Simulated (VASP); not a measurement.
# Si: elastic constants with LDA

Si:

```xyz
1
Lattice="2.6205 0.0000 0.0000 -1.3103 2.2695 0.0000 0.0000 0.0000 2.4664" Properties=species:S:1:pos:R:3 pbc="T T T"
Si    0.0000    0.0000    0.0000
```

This isn't the form of Si at room conditions, which is diamond.

```yaml
Program: VASP 6.6.1
Task: elastic constants
Functional: LDA
Potentials_or_basis: VASP PAW LDA potentials, release 64 (Si)
Cutoff: 600 eV
k_mesh: 9 × 9 × 8
Occupations: fermi-dirac, width 0.05 eV
Spin: no spin polarisation
Ions_in_elastic_constants: relaxed
Further_INCAR_settings: ALGO = Normal; EDIFF = 1e-08; IBRION = 6; POTIM = 0.015; NSW = 1; ISIF = 3
```

```yaml
Relaxed_volume: 14.48 Å³/atom
Relaxed_cell: a = 2.603 Å, b = 2.603 Å, c = 2.467 Å, α = 90.00°, β = 90.00°, γ = 120.00°
Space_group_after_relaxing_to_0.05_Å: P6/mmm (No. 191)
Voigt_bulk_modulus: 122 GPa
```

The path:
| step | energy change (eV) | largest force (eV/Å) | pressure (GPa) | volume (Å³) |
| --- | --- | --- | --- | --- |
| 1 | 0.0000 | 0.0000 | -1.56 | 14.67 |
| 2 | -0.0011 | 0.0000 | 0.91 | 14.37 |
| 3 | -0.0014 | 0.0000 | 0.13 | 14.46 |
| 4 | -0.0014 | 0.0000 | -0.02 | 14.48 |
| 5 | -0.0014 | 0.0000 | 0.03 | 14.47 |
| 6 | -0.0014 | 0.0000 | -0.01 | 14.48 |

Final structure:
```cif
data_structure
_symmetry_space_group_name_H-M 'P 1'
_symmetry_Int_Tables_number 1
_cell_length_a 2.6027
_cell_length_b 2.6027
_cell_length_c 2.4675
_cell_angle_alpha 90.000
_cell_angle_beta 90.000
_cell_angle_gamma 120.000
_cell_volume 14.48
loop_
_atom_site_label
_atom_site_type_symbol
_atom_site_fract_x
_atom_site_fract_y
_atom_site_fract_z
_atom_site_occupancy
Si1 Si 0.00000 0.00000 0.00000 1
```

Elastic tensor in Voigt notation (GPa, in the Cartesian axes of the cell as first typed):
```
237 110  17   0   0   0
110 237  17   0   0   0
 17  17 333   0   0   0
  0   0   0 102   0   0
  0   0   0   0 102   0
  0   0   0   0   0  64
```

Clamped-ion elastic tensor (GPa):
```
237 110  17   0   0   0
110 237  17   0   0   0
 17  17 333   0   0   0
  0   0   0 102   0   0
  0   0   0   0 102   0
  0   0   0   0   0  64
```

Wall time 49 s on 1 thread of Intel(R) Xeon(R) Platinum 8488C (Sapphire Rapids), with other jobs on the host, peak memory 0.15 GiB.
